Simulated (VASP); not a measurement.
# Al16CN16 (a cell with a defect) in VASP: notebook

Al16CN16 (a cell with a defect) is run at these levels: PBE; tasks: single point.

All numbers are computed with VASP 6.6.1; they aren't measurements. Logs are shortened: lines on timing, memory, paths and dates and some standing lists are left out, and cuts for length are marked.

### Step 1. The cell of the first run

The cell holds a defect, 33 atoms: a = 6.260 Å, b = 6.260 Å, c = 10.035 Å, α = 90.00°, β = 90.00°, γ = 120.00°.

### Step 2. Single point, PBE, collinear spin

INCAR reads:

```
SYSTEM = Al16CN16
PREC = Accurate ; ENCUT = 520
EDIFF = 1E-7 ; ISMEAR = 0
SIGMA = 0.01 ; LREAL = Auto
LASPH = .True. ; NELM = 150
ALGO = Normal ; ISIF = 2
LWAVE = .False. ; LCHARG = .True.
ISPIN = 2 ; MAGMOM = 0 0 0 0 0 0.01 0 0 0 0.01 0 0 0 0 0 0 0.14 0 0 0 0.01 0.01 0 0.01 0.01 0.02 0 0.01 0.01 0 0 0 0.18
LORBIT = 11 ; NUPDOWN = 1.0
GGA = PE ; LELF = .True.
LVHAR = .True. ; NELECT = 133.0
NBANDS = 92
```

KPOINTS reads:

```
Automatic mesh
0
Gamma
  1 1 1
  0.25 0.25 0.25
```

POSCAR reads:

```
Al16CN16
1.0
    6.2595139092      0.0000000618      0.0000000000
   -3.1297570081      5.4208980298      0.0000000000
    0.0000000000      0.0000000000     10.0348065900
Al N C
16 16 1
Direct
    0.3250098375      0.1583557916      0.2252470321
    0.1429435419      0.3412963854      0.4952119836
    0.3261972072      0.1584721220      0.7239624099
    0.1573257089      0.3266415531      0.9904289281
    0.3191359692      0.6574537815      0.2437817431
    0.1443877303      0.8064213031      0.5093870954
    0.3231968411      0.6577039260      0.7501370821
    0.1565171995      0.8277696662      0.9884028292
    0.8265222143      0.1649005071      0.2437452256
    0.6789788239      0.3406868731      0.5098325256
    0.8264546629      0.1610228873      0.7502254915
    0.6561474098      0.3274856265      0.9884958255
    0.8245472672      0.6593989407      0.2459225692
    0.6502348769      0.8341515901      0.4952948803
    0.8203849521      0.6643856106      0.7545516868
    0.6558816013      0.8281683461      1.0007897116
    0.3572405129      0.1283284355      0.5315058885
    0.1554455683      0.3286369072      0.1764130981
    0.3216881108      0.1621850710      0.9294292591
    0.1527930044      0.3311775530      0.6867087036
    0.3167702257      0.6702911055      0.4331333067
    0.1538445892      0.8182172764      0.1765844272
    0.3268811385      0.6627929453      0.9369594097
    0.1436788303      0.8043750069      0.7017046784
    0.8137060648      0.1674146045      0.4330479514
    0.6651636250      0.3297635615      0.1767395224
    0.8211954362      0.1571638292      0.9370147610
    0.6806007304      0.3412437520      0.7018912382
    0.8194683609      0.6648385929      0.4387935126
    0.6575556388      0.8265349636      0.1893841547
    0.8183294093      0.6655323228      0.9402244852
    0.6564225450      0.8278318323      0.6855513466
    0.2933150807      0.1886954501      0.4068846447
```

Potentials or basis: VASP PAW PBE potentials, release 64 (Al, N, C).

Run with:

```
> cat potpaw_PBE.64/Al/POTCAR potpaw_PBE.64/N/POTCAR potpaw_PBE.64/C/POTCAR > POTCAR
> mpirun -np 1 vasp_std > vasp.out
```

OUTCAR:

```text
SYSTEM = Al16CN16
   PREC = Accurate
   ENCUT = 520
   EDIFF = 1E-7
   ISMEAR = 0
   LREAL = Auto
   LASPH = .True.
   NELM = 150
   ISIF = 2
   ISPIN = 2
   LORBIT = 11
   NUPDOWN = 1.0
   GGA = PE
   NELECT = 133.0

 ion  position               nearest neighbor table
   1  0.325  0.158  0.225-  33 1.85  18 1.91  26 1.91  22 1.91   8 2.98  12 2.98   4 2.98   5 3.12
                             9 3.12  13 3.13  13 3.14   9 3.15   5 3.15   2 3.35
   2  0.143  0.341  0.495-  33 1.87  21 1.89  25 1.89  20 1.92  17 2.34  10 2.91   6 2.91   3 3.03
                             5 3.05   9 3.05   7 3.08  11 3.08  14 3.13  14 3.13   1 3.35   6 3.36
   3  0.326  0.158  0.724-  20 1.91  24 1.93  28 1.93  17 1.96  19 2.06  10 2.88   6 2.88   2 3.03
                            11 3.13   7 3.14  15 3.15   7 3.15  15 3.15  11 3.15  12 3.20   8 3.20
   4  0.157  0.327  0.990-  18 1.87  19 1.88  27 1.90  23 1.90   1 2.98  11 3.00   7 3.01   9 3.11
                             5 3.11  12 3.12   8 3.12  16 3.13  16 3.13   8 3.14  12 3.14   3 3.24
   5  0.319  0.657  0.244-  22 1.89  21 1.90  18 1.91  30 1.91  16 3.05   2 3.05   9 3.08  14 3.10
                            13 3.10   4 3.11   1 3.12   8 3.13   1 3.15  13 3.16   9 3.18   6 3.19
   6  0.144  0.806  0.509-  17 1.79  21 1.84  29 1.90  24 1.93  33 2.33   3 2.88   2 2.91  10 2.91
                             7 3.00  15 3.03  14 3.09  13 3.16  14 3.19   5 3.19  10 3.35   2 3.36
   7  0.323  0.658  0.750-  24 1.84  23 1.87  20 1.88  32 1.92   6 3.00   4 3.01   8 3.01   2 3.08
                            15 3.09  16 3.10  11 3.11  14 3.11   3 3.14   3 3.15  11 3.15  15 3.17
   8  0.157  0.828  0.988-  22 1.89  23 1.89  31 1.90  19 1.91  15 2.97   1 2.98   7 3.01   4 3.12
                            16 3.13  12 3.13  12 3.13   5 3.13  16 3.14   4 3.14  13 3.15   3 3.20
   9  0.827  0.165  0.244-  26 1.89  25 1.90  18 1.91  30 1.91  16 3.05   2 3.05   5 3.08  14 3.10
                            13 3.10   4 3.11   1 3.12  12 3.13   1 3.15  13 3.16   5 3.18  10 3.20
  10  0.679  0.341  0.510-  17 1.79  25 1.84  29 1.90  28 1.93  33 2.35   3 2.88   2 2.91   6 2.91
                            11 3.00  15 3.02  14 3.09  13 3.16  14 3.19   9 3.20   6 3.35   2 3.36
  11  0.826  0.161  0.750-  28 1.84  27 1.87  20 1.88  32 1.92  10 3.00   4 3.00  12 3.01   2 3.08
                            15 3.09  16 3.09   7 3.11  14 3.11   3 3.13   3 3.15   7 3.15  15 3.17
  12  0.656  0.327  0.988-  26 1.89  27 1.89  31 1.90  19 1.91  15 2.97   1 2.98  11 3.01   4 3.12
                            16 3.13   8 3.13   8 3.13   9 3.13  16 3.14   4 3.14  13 3.15   3 3.20
  13  0.825  0.659  0.246-  30 1.90  22 1.92  26 1.92  29 1.94  16 3.07   9 3.10   5 3.10   1 3.13
                            14 3.14   1 3.14  12 3.15   8 3.15   5 3.16   9 3.16   6 3.16  10 3.16
  14  0.650  0.834  0.495-  32 1.91  25 1.91  21 1.91  29 1.92   6 3.09  10 3.09   9 3.10   5 3.10
                             7 3.11  11 3.11   2 3.13   2 3.13  13 3.14  10 3.19   6 3.19  15 3.19
  15  0.820  0.664  0.755-  28 1.83  24 1.84  31 1.86  32 1.91   8 2.97  12 2.97  10 3.02   6 3.03
                            16 3.05  11 3.09   7 3.09   3 3.15   3 3.15   7 3.17  11 3.17  14 3.19
  16  0.656  0.828  0.001-  31 1.86  30 1.89  27 1.89  23 1.90  15 3.05   9 3.05   5 3.05  13 3.07
                            11 3.09   7 3.10   8 3.13  12 3.13   4 3.13   4 3.13  12 3.14   8 3.14
  17  0.357  0.128  0.532-  33 1.42  10 1.79   6 1.79   3 1.96   2 2.34
  18  0.155  0.329  0.176-   4 1.87   1 1.91   5 1.91   9 1.91
  19  0.322  0.162  0.929-   4 1.88   8 1.91  12 1.91   3 2.06
[... 750 lines left out ...]
     78      13.1896      0.00000
 Fermi energy:         8.6763937817

 spin component 2

 k-point     1 :       0.2500    0.2500    0.2500
  band No.  band energies     occupation
      1      -9.5888      1.00000
      2      -8.4365      1.00000
      3      -8.0487      1.00000
      4      -7.9188      1.00000
      5      -7.6358      1.00000
      6      -7.5803      1.00000
[... 475 lines left out ...]
     77      13.0534      0.00000
     78      13.2400      0.00000
 [bands above 78 left out]

------------------------ aborting loop because EDIFF is reached ----------------------------------------

  FORCE on cell =-STRESS in cart. coord.  units (eV):
  Direction    XX          YY          ZZ          XY          YZ          ZX
  --------------------------------------------------------------------------------------
  -------------------------------------------------------------------------------------
  Total       24.3261608     20.9671829     32.3799410     -2.8203887     -0.0029377      0.1306357
  in kB      114.4625189     98.6574328    152.3581812    -13.2708484     -0.0138227      0.6146837
  external PRESSURE =     121.8260443 kB  Pullay stress =       0.0000000 kB

 VOLUME and BASIS-vectors are now :
 -----------------------------------------------------------------------------
  energy-cutoff  :      520.00
  volume of cell :      340.50
      direct lattice vectors                 reciprocal lattice vectors
     6.259513909  0.000000062  0.000000000     0.159756813  0.092235641  0.000000000
    -3.129757008  5.420898030  0.000000000    -0.000000002  0.184471279  0.000000000
     0.000000000  0.000000000 10.034806590     0.000000000  0.000000000  0.099653141

 POSITION                                       TOTAL-FORCE (eV/Angst)
 -----------------------------------------------------------------------------------
      1.53879      0.85843      2.26031         0.149855     -0.088012      0.057544
     -0.17342      1.85013      4.96936        -0.087949      0.034626     -0.004634
      1.54586      0.85906      7.26482         0.081279     -0.046652     -0.058512
     -0.03753      1.77069      9.93876        -0.116274      0.070779      0.009076
     -0.06003      3.56399      2.44630         0.089466     -0.004706      0.000366
     -1.62011      4.37153      5.11160        -0.055732      0.151887      0.047262
[... 25 lines left out ...]
      1.51797      4.48759      6.87938        -0.159002      0.095906      0.047875
      1.24544      1.02290      4.08301         0.090654     -0.054892     -0.230298
 -----------------------------------------------------------------------------------
    total drift:                               -0.017059     -0.016963      0.015263

  FREE ENERGIE OF THE ION-ELECTRON SYSTEM (eV)
  ---------------------------------------------------
  free  energy   TOTEN  =      -234.4856334256 eV

  energy  without entropy=     -234.4856334256  energy(sigma->0) =     -234.48563343

 total charge

# of ion       s       p       d       tot
------------------------------------------
    1        0.391   0.468   0.000   0.859
    2        0.402   0.468   0.000   0.870
    3        0.357   0.419   0.000   0.776
    4        0.381   0.449   0.000   0.830
    5        0.374   0.431   0.000   0.805
    6        0.379   0.467   0.000   0.847
[... 25 lines left out ...]
   32        1.229   2.610   0.000   3.839
   33        0.886   1.665   0.000   2.551
--------------------------------------------------
tot         26.702  50.985   0.000  77.687

 magnetization (x)

# of ion       s       p       d       tot
------------------------------------------
    1       -0.002  -0.000   0.000  -0.003
    2       -0.002  -0.002   0.000  -0.004
    3       -0.000  -0.001   0.000  -0.001
    4       -0.000  -0.000   0.000  -0.000
    5       -0.000  -0.000   0.000  -0.000
    6        0.000   0.007   0.000   0.008
[... 25 lines left out ...]
   32       -0.000  -0.000   0.000  -0.000
   33        0.011   0.242   0.000   0.254
--------------------------------------------------
tot          0.025   0.499   0.000   0.525
```

OSZICAR:

```text
N       E                     dE             d eps       ncg     rms          rms(c)
DAV:   1     0.566824828402E+03    0.56682E+03   -0.62014E+04  2208   0.131E+03
DAV:   2    -0.218073199095E+03   -0.78490E+03   -0.75698E+03  2800   0.269E+02
DAV:   3    -0.272387737853E+03   -0.54315E+02   -0.53939E+02  2656   0.746E+01
DAV:   4    -0.273166505292E+03   -0.77877E+00   -0.77651E+00  2704   0.961E+00
DAV:   5    -0.273180498580E+03   -0.13993E-01   -0.13982E-01  2728   0.128E+00    0.349E+01
DAV:   6    -0.234768226892E+03    0.38412E+02   -0.14836E+02  2552   0.338E+01    0.126E+01
DAV:   7    -0.234627263513E+03    0.14096E+00   -0.56616E+00  2632   0.753E+00    0.830E+00
DAV:   8    -0.234501709766E+03    0.12555E+00   -0.84383E-01  2688   0.329E+00    0.229E+00
DAV:   9    -0.234482429289E+03    0.19280E-01   -0.13978E-01  2600   0.140E+00    0.958E-01
DAV:  10    -0.234483656779E+03   -0.12275E-02   -0.35543E-02  2640   0.576E-01    0.483E-01
DAV:  11    -0.234484656019E+03   -0.99924E-03   -0.34218E-03  2616   0.215E-01    0.249E-01
DAV:  12    -0.234485442601E+03   -0.78658E-03   -0.12949E-03  2544   0.138E-01    0.107E-01
DAV:  13    -0.234485601190E+03   -0.15859E-03   -0.32755E-04  2688   0.792E-02    0.398E-02
DAV:  14    -0.234485629286E+03   -0.28096E-04   -0.11387E-04  2648   0.391E-02    0.160E-02
DAV:  15    -0.234485631754E+03   -0.24684E-05   -0.12158E-05  2616   0.149E-02    0.738E-03
DAV:  16    -0.234485633230E+03   -0.14760E-05   -0.55159E-06  2512   0.802E-03    0.402E-03
DAV:  17    -0.234485633390E+03   -0.15961E-06   -0.60640E-07  2408   0.324E-03    0.193E-03
DAV:  18    -0.234485633426E+03   -0.35908E-07   -0.29498E-07  2104   0.194E-03
   1 F= -.23448563E+03 E0= -.23448563E+03  d E =-.608002E-17  mag=     1.0000
```

stdout:

```text
POSCAR found type information on POSCAR AlN C
 POSCAR found :  3 types and      33 ions
 scaLAPACK will be used
 LDA part: xc-table for (Slater+PW92), standard interpolation
 POSCAR, INCAR and KPOINTS ok, starting setup
 FFT: planning ... GRIDC
 FFT: planning ... GRID_SOFT
 FFT: planning ... GRID
 WAVECAR not read
 entering main loop
 the old and the new charge density differ
 old charge density:   132.00000 new  133.00000
    0.349E+01
```

Wall time 20 min (1 thread of Intel Xeon 6975P-C (Granite Rapids), shared host); peak memory 0.7 GiB.

What came out:

```yaml
Free_energy: -234.4856 eV
Largest_force: 0.349 eV/Å
Net_moment: 1.00 μB per cell
Site_moments: Al -0.00, +0.01, +0.00 (each value once); N +0.16, +0.00, -0.00, +0.01 (each value once); C +0.25 μB
Valence_electrons_inside_the_program's_atomic_spheres: Al 0.86, 0.87, 0.78, 0.83, 0.81, 0.85, 0.84, 0.82, 0.79 (each value once); N 4.00, 3.86, 3.82, 3.87, 3.85, 3.89, 3.83, 3.88, 3.84 (each value once); C 2.55
```

Forces in eV/Å, atoms in the order of the input:
```
Al   0.150 -0.088  0.058
Al  -0.088  0.035 -0.005
Al   0.081 -0.047 -0.059
Al  -0.116  0.071  0.009
Al   0.089 -0.005  0.000
Al  -0.056  0.152  0.047
Al   0.141 -0.128  0.003
Al  -0.135  0.046  0.035
Al   0.046 -0.066  0.008
Al  -0.150 -0.038  0.038
Al   0.183 -0.063  0.006
Al  -0.114  0.086  0.032
Al   0.125 -0.083 -0.062
Al  -0.111  0.066 -0.007
Al   0.076 -0.038  0.032
Al  -0.111  0.061  0.006
N    0.068 -0.033  0.341
N   -0.171  0.089 -0.022
N    0.218 -0.115 -0.040
N   -0.224  0.143  0.138
N    0.133 -0.129 -0.056
N   -0.153  0.105 -0.017
N    0.177 -0.119 -0.009
N   -0.169  0.120 -0.105
N    0.181 -0.028 -0.044
N   -0.156  0.096 -0.018
N    0.190 -0.094 -0.004
N   -0.198  0.054 -0.097
N    0.161 -0.100  0.009
N   -0.150  0.082 -0.002
N    0.150 -0.073 -0.034
N   -0.159  0.096  0.048
C    0.091 -0.055 -0.230
```

Caveat: the k points lie up to 1.16 Å⁻¹ apart; the cell carries a net charge on a neutralising background, which shifts energy and pressure; the cell is charged against a uniform background, so pressure and absolute levels hang on convention; the total moment is fixed, so each spin has its own Fermi level.

### Step 3. Single point, PBE, collinear spin

INCAR reads:

```
PREC     = Accurate       # precision mode
ENCUT    = 520            # plane-wave cutoff, eV
EDIFF    = 1E-6           # SCF threshold, eV
ISMEAR   = 0              # smearing method
SIGMA    = 0.01           # smearing width, eV
LREAL    = Auto         
LASPH    = T              # aspherical terms in the spheres
NELM     = 150            # most SCF steps
ALGO     = Normal         # electronic algorithm
ISIF     = 2              # what is computed and relaxed
LWAVE    = F              # write WAVECAR
LCHARG   = F              # write CHGCAR
ISPIN    = 2              # spin polarisation
MAGMOM   = 0 0 0 0 0 0 0 0 0.01 0.01 0 0 0 0.01 0 0 0 0 0 0.01 0.01 0 0 0 0.15 0.03 0 0 0.05 0 0 0 0.15 # initial moments
LORBIT   = 11             # projections on sites
NUPDOWN  = 1.0            # fixed moment
GGA      = PE             # functional
NELECT   = 131.0        
NBANDS   = 92             # bands
```

KPOINTS is that of step 2.

POSCAR reads:

```
Al16CN16
1.0
    6.2595139092      0.0000000618      0.0000000000
   -3.1297570081      5.4208980298      0.0000000000
    0.0000000000      0.0000000000     10.0348065900
Al N C
16 16 1
Direct
    0.3327702427      0.1599093270      0.2451791718
    0.2124399843      0.3513599730      0.5147019600
    0.3375122986      0.1576447655      0.7538852928
    0.1718234146      0.3284604380      0.9934192541
    0.3312052181      0.6538398401      0.2431556486
    0.1744983387      0.8308059397      0.4975641622
    0.3406859615      0.6684274543      0.7510873354
    0.1683023156      0.8266237548      1.0004650996
    0.8165894601      0.1436150671      0.1987068498
    0.6606047209      0.3527559010      0.5105619357
    0.8426789661      0.1672432586      0.7485004360
    0.6643978281      0.3313540209      0.9915045487
    0.8316639239      0.6574329496      0.2431154521
    0.6652355698      0.8007908289      0.5032245092
    0.8452565310      0.6671209435      0.7500258625
    0.6624710337      0.8155080197      0.9887349678
    0.3404224098      0.1678855824      0.4387054022
    0.1636753301      0.3202474536      0.1839896218
    0.3305579520      0.1569778168      0.9390988066
    0.1848304079      0.3341313717      0.6979760314
    0.3423257905      0.6660913205      0.4364483666
    0.1680370183      0.8239870002      0.1898617944
    0.3298057258      0.6613962741      0.9365176937
    0.1752618331      0.8292734743      0.6857777838
    0.8809355047      0.2426275272      0.4860022726
    0.6614534628      0.3275452190      0.1799799681
    0.8314243464      0.1595946747      0.9405948933
    0.6696603007      0.3308133430      0.6950792822
    0.8416303633      0.6634592755      0.4355523749
    0.6549134066      0.8019240141      0.1734731967
    0.8395575193      0.6636726528      0.9350132410
    0.6766681496      0.8307379401      0.6886163830
   -0.1994353803      0.0958075483      0.3890074890
```

Potentials or basis: VASP PAW PBE potentials, release 64 (Al, N, C).

Run with:

```
> cat potpaw_PBE.64/Al/POTCAR potpaw_PBE.64/N/POTCAR potpaw_PBE.64/C/POTCAR > POTCAR
> mpirun -np 1 vasp_std > vasp.out
```

Wall time 18 min (1 thread of Intel Xeon 6975P-C (Granite Rapids), shared host); peak memory 0.72 GiB.

It converged, with:

* Free energy: -251.5825 eV
* Largest force: 0.449 eV/Å
* Net moment: 1.00 μB per cell
* Site moments: Al -0.00, +0.00, +0.02, +0.03 (each value once); N -0.00, +0.00, +0.01, +0.02, +0.24, +0.04 (each value once); C +0.22 μB
* Valence electrons inside the program's atomic spheres: Al 0.79, 0.84, 0.82, 0.80, 0.81, 0.85, 0.78, 0.83 (each value once); N 3.83, 3.87, 3.86, 3.84, 3.99, 3.85, 3.82 (each value once); C 2.57

Forces on the atoms (eV/Å):
```
Al   0.054 -0.037 -0.033
Al  -0.200  0.326 -0.097
Al   0.117 -0.075 -0.014
Al  -0.117  0.068  0.032
Al   0.124 -0.119  0.125
Al   0.076 -0.016  0.000
Al   0.110 -0.041 -0.019
Al  -0.108  0.063 -0.003
Al   0.323 -0.003 -0.043
Al  -0.232  0.032  0.063
Al   0.112 -0.084 -0.053
Al  -0.123  0.056 -0.034
Al   0.137 -0.088 -0.024
Al  -0.432  0.107 -0.053
Al   0.089 -0.073 -0.001
Al  -0.125  0.077  0.003
N    0.235 -0.076 -0.010
N   -0.131  0.096 -0.069
N    0.215 -0.064  0.019
N   -0.199  0.028 -0.014
N    0.159 -0.158  0.059
N   -0.197  0.096 -0.012
N    0.169 -0.081 -0.032
N   -0.180  0.110  0.004
N    0.252 -0.084  0.214
N   -0.202  0.065  0.069
N    0.180 -0.098 -0.006
N   -0.171  0.172  0.045
N    0.173 -0.062 -0.077
N   -0.128  0.134 -0.012
N    0.165 -0.152  0.031
N   -0.155  0.080  0.001
C    0.012 -0.195 -0.061
```

Caveat: the k points lie up to 1.16 Å⁻¹ apart; the cell carries a net charge on a neutralising background, which shifts energy and pressure; the cell is charged against a uniform background, so pressure and absolute levels hang on convention; the total moment is fixed, so each spin has its own Fermi level.
